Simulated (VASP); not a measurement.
Write the native input for VASP 6.6.1 that does the following.

- Task: single point
- Functional: PBE
- Potentials or basis: VASP PAW PBE potentials, release 64 (Si)
- Cutoff: 500 eV
- k mesh: 12 × 12 × 8
- Occupations: gaussian, width 0.05 eV
- Spin: no spin polarisation
- Dipole correction: no
- Further INCAR settings: ALGO = Normal; EDIFF = 1e-06; NBANDS = 16; ISYM = 0

The structure of Si lies in POSCAR:

```
Si
1.0
    0.0000000000     -2.7348811941     -2.7348811941
   -2.7348811941      0.0000000000     -2.7348811941
    2.7348811941      2.7348811941     -5.4697623882
Si
4
Direct
    0.7407640821      0.7407640821      0.7777076836
    0.2592359179      0.2592359179      0.2222923164
    0.3657640821      0.3657640821      0.9027076836
    0.8842359179      0.8842359179      0.3472923164
```

This cell differs from its parent crystal: mode 7 (399.3 1/cm) frozen in, largest displacement +0.175 Å.

One way to write it, as run:

INCAR

```
ALGO = Normal ; EDIFF = 1E-6
ENCUT = 500 ; GGA = PE
GGA_COMPAT = False ; ISIF = 2
ISMEAR = 0 ; ISYM = 0
LASPH = True ; LCHARG = False
LREAL = False ; LWAVE = False
NBANDS = 16 ; NELM = 120
PREC = Accurate ; SIGMA = 0.05
```

KPOINTS

```
k-points
0
Gamma
  12 12 8
```

Potentials or basis: VASP PAW PBE potentials, release 64 (Si).

Command:

```sh
$ cat potpaw_PBE.64/Si/POTCAR > POTCAR
$ mpirun -np 1 vasp_std > vasp.out
```

It gave:

| Quantity | Value |
| --- | --- |
| Pressure | 5.4 GPa |
| Largest force | 5.767 eV/Å |
| Band gap on the k mesh | 0.26 eV, indirect (least direct gap 1.25 eV) |

Caveat: the cell differs from its parent crystal (mode 7 (399.3 1/cm) frozen in, largest displacement +0.175 Å); forces of over 1 eV/Å act on the atoms, so gaps and moduli don't describe the material at rest.

Wall time 13 min on 1 thread of Intel Xeon 8259CL, with other jobs on the host, peak memory 0.57 GiB.
